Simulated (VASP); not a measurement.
# NiI2 (R-3m) in VASP: electric field gradients with PBEsol+U

Aim: the electric field gradients of NiI2 with PBEsol+U.

All numbers are computed with VASP 6.6.1; they aren't measurements. Logs are shortened: lines on timing, memory, paths and dates and some standing lists are left out, and cuts for length are marked.

## Step 1: The cell of the first run

Symmetry: R-3m, No. 166, trigonal system. The conventional cell has a = 3.892 Å, b = 3.892 Å, c = 19.634 Å, α = 90.00°, β = 90.00°, γ = 120.00°. Within 3.7 Å of Ni (site symmetry -3m) lie 6 I at 2.78 Å. I (site symmetry 3m) has 3 Ni at 2.78 Å within 3.7 Å.

## Step 2: Electric field gradients, PBEsol+U, collinear spin, ferromagnetic start

Input file INCAR:

```
ALGO = Normal
EDIFF = 1E-8
ENCUT = 520
GGA = PS
GGA_COMPAT = F
ISIF = 2
ISMEAR = -1
ISPIN = 2
LASPH = T
LCHARG = F
LDAU = T
LDAUJ = 0 0
LDAUL = 2 -1
LDAUPRINT = 1
LDAUTYPE = 2
LDAUU = 6.2 0
LEFG = T
LMAXMIX = 4
LORBIT = 11
LREAL = F
LWAVE = F
MAGMOM = 2 2 2 2 0 0 0 0 0 0 0 0
NBANDS = 64
NELM = 200
PREC = Accurate
SIGMA = 0.02
```

Input file KPOINTS:

```
k-points
0
Gamma
  2 2 2
```

Input file POSCAR:

```
NiI2
1.0
   -3.8920000000     -2.2470472477      6.5446666667
    3.8920000000     -2.2470472477      6.5446666667
    0.0000000000      4.4940944953      6.5446666667
Ni I
4 8
Direct
    0.0000000000      0.0000000000      0.0000000000
    0.5000000000      0.5000000000      0.0000000000
    0.5000000000      0.0000000000      0.5000000000
    0.0000000000      0.5000000000      0.5000000000
    0.2500000000      0.2500000000      0.2500000000
    0.7500000000      0.7500000000      0.2500000000
    0.7500000000      0.2500000000      0.7500000000
    0.2500000000      0.7500000000      0.7500000000
    0.7500000000      0.7500000000      0.7500000000
    0.2500000000      0.2500000000      0.7500000000
    0.2500000000      0.7500000000      0.2500000000
    0.7500000000      0.2500000000      0.2500000000
```

Potentials or basis: VASP PAW PBE potentials, release 64 (Ni, I).

Started as:

```sh
$ cat potpaw_PBE.64/Ni/POTCAR potpaw_PBE.64/I/POTCAR > POTCAR
$ mpirun -np 1 vasp_std > vasp.out
```

OUTCAR:

```text
EDIFF = 1E-8
   ENCUT = 520
   GGA = PS
   ISIF = 2
   ISMEAR = -1
   ISPIN = 2
   LASPH = T
   LORBIT = 11
   LREAL = F
   NELM = 200
   PREC = Accurate

 ion  position               nearest neighbor table
   1  0.000  0.000  0.000-   6 2.78  10 2.78   8 2.78   7 2.78  11 2.78  12 2.78
   2  0.500  0.500  0.000-   5 2.78   9 2.78   8 2.78   7 2.78  11 2.78  12 2.78
   3  0.500  0.000  0.500-   8 2.78  12 2.78   5 2.78   9 2.78  10 2.78   6 2.78
   4  0.000  0.500  0.500-   7 2.78  11 2.78   5 2.78   9 2.78  10 2.78   6 2.78
   5  0.250  0.250  0.250-   2 2.78   3 2.78   4 2.78
   6  0.750  0.750  0.250-   1 2.78   3 2.78   4 2.78
   7  0.750  0.250  0.750-   4 2.78   2 2.78   1 2.78
   8  0.250  0.750  0.750-   3 2.78   2 2.78   1 2.78
   9  0.750  0.750  0.750-   2 2.78   3 2.78   4 2.78
  10  0.250  0.250  0.750-   1 2.78   3 2.78   4 2.78
  11  0.250  0.750  0.250-   4 2.78   2 2.78   1 2.78
  12  0.750  0.250  0.250-   3 2.78   2 2.78   1 2.78
[... 7 lines left out ...]
 A1 = (  -3.8920000000,  -2.2470472477,   6.5446666667)
 A2 = (   3.8920000000,  -2.2470472477,   6.5446666667)
 A3 = (   0.0000000000,   4.4940944953,   6.5446666667)

Analysis of symmetry for initial positions (statically):
=====================================================================
 Subroutine PRICEL returns following result:

  LATTYP: Found a trigonal (rhomboedric) cell.
 ALAT       =     6.9196736275
 COS(alpha) =     0.8418225954
[... 12 lines left out ...]
 Subroutine GETGRP returns: Found 12 space group operations
 (whereof 12 operations were pure point group operations)
 out of a pool of 12 trial point group operations.

The static configuration has the point symmetry D_3d.

Analysis of symmetry for dynamics (positions and initial velocities):
=====================================================================
 Subroutine PRICEL returns following result:

  LATTYP: Found a trigonal (rhomboedric) cell.
 ALAT       =     6.9196736275
 COS(alpha) =     0.8418225954
[... 12 lines left out ...]
 Subroutine GETGRP returns: Found 12 space group operations
 (whereof 12 operations were pure point group operations)
 out of a pool of 12 trial point group operations.

The dynamic configuration has the point symmetry D_3d.

Analysis of structural, dynamic, and magnetic symmetry:
=====================================================================
 Subroutine PRICEL returns following result:

  LATTYP: Found a trigonal (rhomboedric) cell.
 ALAT       =     6.9196736275
 COS(alpha) =     0.8418225954
[... 12 lines left out ...]
 Subroutine GETGRP returns: Found 12 space group operations
 (whereof 12 operations were pure point group operations)
 out of a pool of 12 trial point group operations.

The overall configuration has the point symmetry D_3d.

 Subroutine INISYM returns: Found 12 space group operations
 (whereof 12 operations are pure point group operations),
 and found     4 'primitive' translations

----------------------------------------------------------------------------------------

                                     Primitive cell

  volume of cell :      85.8547

  direct lattice vectors                    reciprocal lattice vectors
     0.000000000 -2.247047248  6.544666667     0.000000000 -0.296685647  0.050932057
     1.946000000  1.123523624  6.544666667     0.256937307  0.148342824  0.050932057
    -1.946000000  1.123523624  6.544666667    -0.256937307  0.148342824  0.050932057

  length of vectors
     6.919673628  6.919673628  6.919673628     0.301025659  0.301025659  0.301025659

  position of ions in fractional coordinates (direct lattice)
     0.000000000  0.000000000  0.000000000
     0.250000000  0.250000000  0.250000000
     0.750000000  0.750000000  0.750000000

[... 504 lines left out ...]
 k-point     1 :       0.0000    0.0000    0.0000
  band No.  band energies     occupation
      1      -8.5133      1.00000
      2      -7.4845      1.00000
      3      -7.3868      1.00000
      4      -7.3868      1.00000
      5      -7.3868      1.00000
      6      -7.1104      1.00000
[... 241 lines left out ...]
     59       9.7109      0.00000
     60       9.8120      0.00000
 [bands above 60 left out]

------------------------ aborting loop because EDIFF is reached ----------------------------------------

  FORCE on cell =-STRESS in cart. coord.  units (eV):
  Direction    XX          YY          ZZ          XY          YZ          ZX
  --------------------------------------------------------------------------------------
  -------------------------------------------------------------------------------------
  Total       -0.7328564     -0.7328564     -4.7750852      0.0000000      0.0000000      0.0000000
  in kB       -3.4190515     -3.4190515    -22.2775736      0.0000000      0.0000000      0.0000000
  external PRESSURE =      -9.7052255 kB  Pullay stress =       0.0000000 kB

 VOLUME and BASIS-vectors are now :
 -----------------------------------------------------------------------------
  energy-cutoff  :      520.00
  volume of cell :      343.42
      direct lattice vectors                 reciprocal lattice vectors
    -3.892000000 -2.247047248  6.544666667    -0.128468654 -0.074171412  0.050932057
     3.892000000 -2.247047248  6.544666667     0.128468654 -0.074171412  0.050932057
     0.000000000  4.494094495  6.544666667     0.000000000  0.148342824  0.050932057

 POSITION                                       TOTAL-FORCE (eV/Angst)
 -----------------------------------------------------------------------------------
      0.00000      0.00000      0.00000         0.000000      0.000000     -0.000000
      0.00000     -2.24705      6.54467        -0.000000      0.000000     -0.000000
     -1.94600      1.12352      6.54467         0.000000      0.000000     -0.000000
      1.94600      1.12352      6.54467        -0.000000      0.000000     -0.000000
      0.00000     -0.00000      4.90850         0.000000     -0.000000      0.744268
      0.00000     -2.24705     11.45317         0.000000     -0.000000      0.744268
     -1.94600      1.12352     11.45317         0.000000     -0.000000      0.744268
      1.94600      1.12352     11.45317         0.000000     -0.000000      0.744268
      0.00000     -0.00000     14.72550         0.000000      0.000000     -0.744268
      0.00000      2.24705      8.18083         0.000000      0.000000     -0.744268
      1.94600     -1.12352      8.18083         0.000000      0.000000     -0.744268
     -1.94600     -1.12352      8.18083         0.000000      0.000000     -0.744268
 -----------------------------------------------------------------------------------
    total drift:                                0.000000     -0.000000      0.000000

  FREE ENERGIE OF THE ION-ELECTRON SYSTEM (eV)
  ---------------------------------------------------
  free  energy   TOTEN  =       -29.8115405757 eV

  energy  without entropy=      -29.8115405757  energy(sigma->0) =      -29.81154058

 Electric field gradients (V/A^2)
---------------------------------------------------------------------
 ion       V_xx      V_yy      V_zz      V_xy      V_xz      V_yz
---------------------------------------------------------------------
   1      -5.938    -5.938    11.876    -0.000     0.000     0.000
   2      -5.938    -5.938    11.876     0.000     0.000     0.000
   3      -5.938    -5.938    11.876    -0.000     0.000     0.000
   4      -5.938    -5.938    11.876    -0.000    -0.000     0.000
   5       6.776     6.776   -13.551    -0.000     0.000     0.000
   6       6.776     6.776   -13.551    -0.000     0.000     0.000
   7       6.776     6.776   -13.551     0.000     0.000     0.000
   8       6.776     6.776   -13.551    -0.000    -0.000     0.000
   9       6.776     6.776   -13.551    -0.000     0.000     0.000
  10       6.776     6.776   -13.551    -0.000     0.000     0.000
  11       6.776     6.776   -13.551    -0.000    -0.000     0.000
  12       6.776     6.776   -13.551     0.000     0.000     0.000
---------------------------------------------------------------------

 Electric field gradients after diagonalization (V/A^2)
 (convention: |V_zz| > |V_xx| > |V_yy|)
----------------------------------------------------------------------
 ion       V_xx      V_yy      V_zz     asymmetry (V_yy - V_xx)/ V_zz
----------------------------------------------------------------------
   1      -5.938    -5.938    11.876       0.000
   2      -5.938    -5.938    11.876       0.000
   3      -5.938    -5.938    11.876       0.000
   4      -5.938    -5.938    11.876       0.000
   5       6.776     6.776   -13.551       0.000
   6       6.776     6.776   -13.551       0.000
   7       6.776     6.776   -13.551       0.000
   8       6.776     6.776   -13.551       0.000
   9       6.776     6.776   -13.551       0.000
  10       6.776     6.776   -13.551       0.000
  11       6.776     6.776   -13.551       0.000
  12       6.776     6.776   -13.551       0.000
----------------------------------------------------------------------

           NMR quadrupolar parameters

 Cq : quadrupolar parameter    Cq=e*Q*V_zz/h
 eta: asymmetry parameters     (V_yy - V_xx)/ V_zz
 Q  : nuclear electric quadrupole moment in mb (millibarn)
----------------------------------------------------------------------
 ion       Cq(MHz)       eta       Q (mb)
----------------------------------------------------------------------
   1       0.029       0.000       1.000
   2       0.029       0.000       1.000
   3       0.029       0.000       1.000
   4       0.029       0.000       1.000
   5      -0.033       0.000       1.000
   6      -0.033       0.000       1.000
   7      -0.033       0.000       1.000
   8      -0.033       0.000       1.000
   9      -0.033       0.000       1.000
  10      -0.033       0.000       1.000
  11      -0.033       0.000       1.000
  12      -0.033       0.000       1.000
----------------------------------------------------------------------

 total charge

# of ion       s       p       d       tot
------------------------------------------
    1        0.336   0.311   8.215   8.862
    2        0.336   0.311   8.215   8.862
    3        0.336   0.311   8.215   8.862
    4        0.336   0.311   8.215   8.862
    5        1.510   2.763   0.022   4.295
    6        1.510   2.763   0.022   4.295
    7        1.510   2.763   0.022   4.295
    8        1.510   2.763   0.022   4.295
    9        1.510   2.763   0.022   4.295
   10        1.510   2.763   0.022   4.295
   11        1.510   2.763   0.022   4.295
   12        1.510   2.763   0.022   4.295
--------------------------------------------------
tot         13.427  23.347  33.034  69.808

 magnetization (x)

# of ion       s       p       d       tot
------------------------------------------
    1        0.005   0.002   1.557   1.563
    2        0.005   0.002   1.557   1.563
    3        0.005   0.002   1.557   1.563
    4        0.005   0.002   1.557   1.563
    5        0.008   0.145   0.001   0.153
    6        0.008   0.145   0.001   0.153
    7        0.008   0.145   0.001   0.153
    8        0.008   0.145   0.001   0.153
    9        0.008   0.145   0.001   0.153
   10        0.008   0.145   0.001   0.153
   11        0.008   0.145   0.001   0.153
   12        0.008   0.145   0.001   0.153
--------------------------------------------------
tot          0.084   1.163   6.231   7.478
```

Run time: 15 min. Hardware: 1 thread of Intel Xeon 8259CL, shared host; peak memory 0.72 GiB.

Results:

```yaml
Free_energy: -29.8115 eV
Pressure: -1.0 GPa
Largest_force: 0.744 eV/Å
Band_gap_on_the_k_mesh: 1.16 eV
Net_moment: 8.00 μB per cell
Site_moments: Ni +1.56; I +0.15 μB
Largest_electric_field_gradient_by_atom: Ni +11.9; I -13.6 V/Å²
Valence_electrons_inside_the_program's_atomic_spheres: Ni 8.86; I 4.29
```

Forces on the atoms (eV/Å):
```
Ni   0.000  0.000  0.000
Ni   0.000  0.000  0.000
Ni   0.000  0.000  0.000
Ni   0.000  0.000  0.000
I    0.000  0.000  0.744
I    0.000  0.000  0.744
I    0.000  0.000  0.744
I    0.000  0.000  0.744
I    0.000  0.000 -0.744
I    0.000  0.000 -0.744
I    0.000  0.000 -0.744
I    0.000  0.000 -0.744
```

Stress tensor (GPa, compression positive):
```
-0.34  0.00  0.00
 0.00 -0.34  0.00
 0.00  0.00 -2.23
```

Levels at points of the mesh, in eV from the valence-band top:
Spin up:
```csv
k point,band 48,band 49,band 50,band 51,band 52,band 53,band 54,band 55,band 56,band 57
"(0.00, 0.00, 0.00)",-0.31,-0.19,-0.19,-0.18,-0.18,2.26,2.26,2.26,3.65,4.67
"(0.50, 0.00, 0.00)",-1.05,-0.33,-0.33,-0.18,-0.18,3.41,3.41,3.91,3.91,4.76
"(0.50, 0.50, 0.00)",-1.11,-0.43,-0.43,-0.32,-0.32,4.04,4.04,4.20,4.20,5.79
"(0.50, 0.50, 0.50)",-0.76,-0.39,-0.39,0.00,0.00,3.33,3.33,3.33,4.86,4.86
```
Spin down:
| k point | band 42 | band 43 | band 44 | band 45 | band 46 | band 47 |
| --- | --- | --- | --- | --- | --- | --- |
| (0.00, 0.00, 0.00) | -0.20 | -0.02 | -0.02 | 1.79 | 1.79 | 1.83 |
| (0.50, 0.00, 0.00) | -0.81 | -0.67 | -0.67 | 1.49 | 1.49 | 1.56 |
| (0.50, 0.50, 0.00) | -1.06 | -0.89 | -0.89 | 1.16 | 1.16 | 1.29 |
| (0.50, 0.50, 0.50) | -1.16 | -0.22 | -0.22 | 1.54 | 1.54 | 1.54 |

Electric field gradients, principal values (V/Å²):
| atom | least | middle | greatest (by size) |
| --- | --- | --- | --- |
| 1 Ni | -5.938 | -5.938 | 11.876 |
| 2 Ni | -5.938 | -5.938 | 11.876 |
| 3 Ni | -5.938 | -5.938 | 11.876 |
| 4 Ni | -5.938 | -5.938 | 11.876 |
| 5 I | 6.776 | 6.776 | -13.551 |
| 6 I | 6.776 | 6.776 | -13.551 |
| 7 I | 6.776 | 6.776 | -13.551 |
| 8 I | 6.776 | 6.776 | -13.551 |
| 9 I | 6.776 | 6.776 | -13.551 |
| 10 I | 6.776 | 6.776 | -13.551 |
| 11 I | 6.776 | 6.776 | -13.551 |
| 12 I | 6.776 | 6.776 | -13.551 |

Eigenvalues of the final occupation matrices:
| site | spin | trace | eigenvalues |
| --- | --- | --- | --- |
| site 1 d | 1 | 4.90 | 0.97 0.97 0.97 1.00 1.00 |
| site 1 d | 2 | 3.34 | 0.22 0.22 0.96 0.96 0.96 |
| site 2 d | 1 | 4.90 | 0.97 0.97 0.97 1.00 1.00 |
| site 2 d | 2 | 3.34 | 0.22 0.22 0.96 0.96 0.96 |
| site 3 d | 1 | 4.90 | 0.97 0.97 0.97 1.00 1.00 |
| site 3 d | 2 | 3.34 | 0.22 0.22 0.96 0.96 0.96 |
| site 4 d | 1 | 4.90 | 0.97 0.97 0.97 1.00 1.00 |
| site 4 d | 2 | 3.34 | 0.22 0.22 0.96 0.96 0.96 |

Caveat: the k points lie up to 0.49 Å⁻¹ apart; without QUAD_EFG the Cq values of the log hold for a quadrupole moment of 1 mb, not for the nuclei; the PAW data sets were made with another functional, which shifts forces and pressure a little; spin-orbit coupling is left out, which moves the levels of the heavy elements.
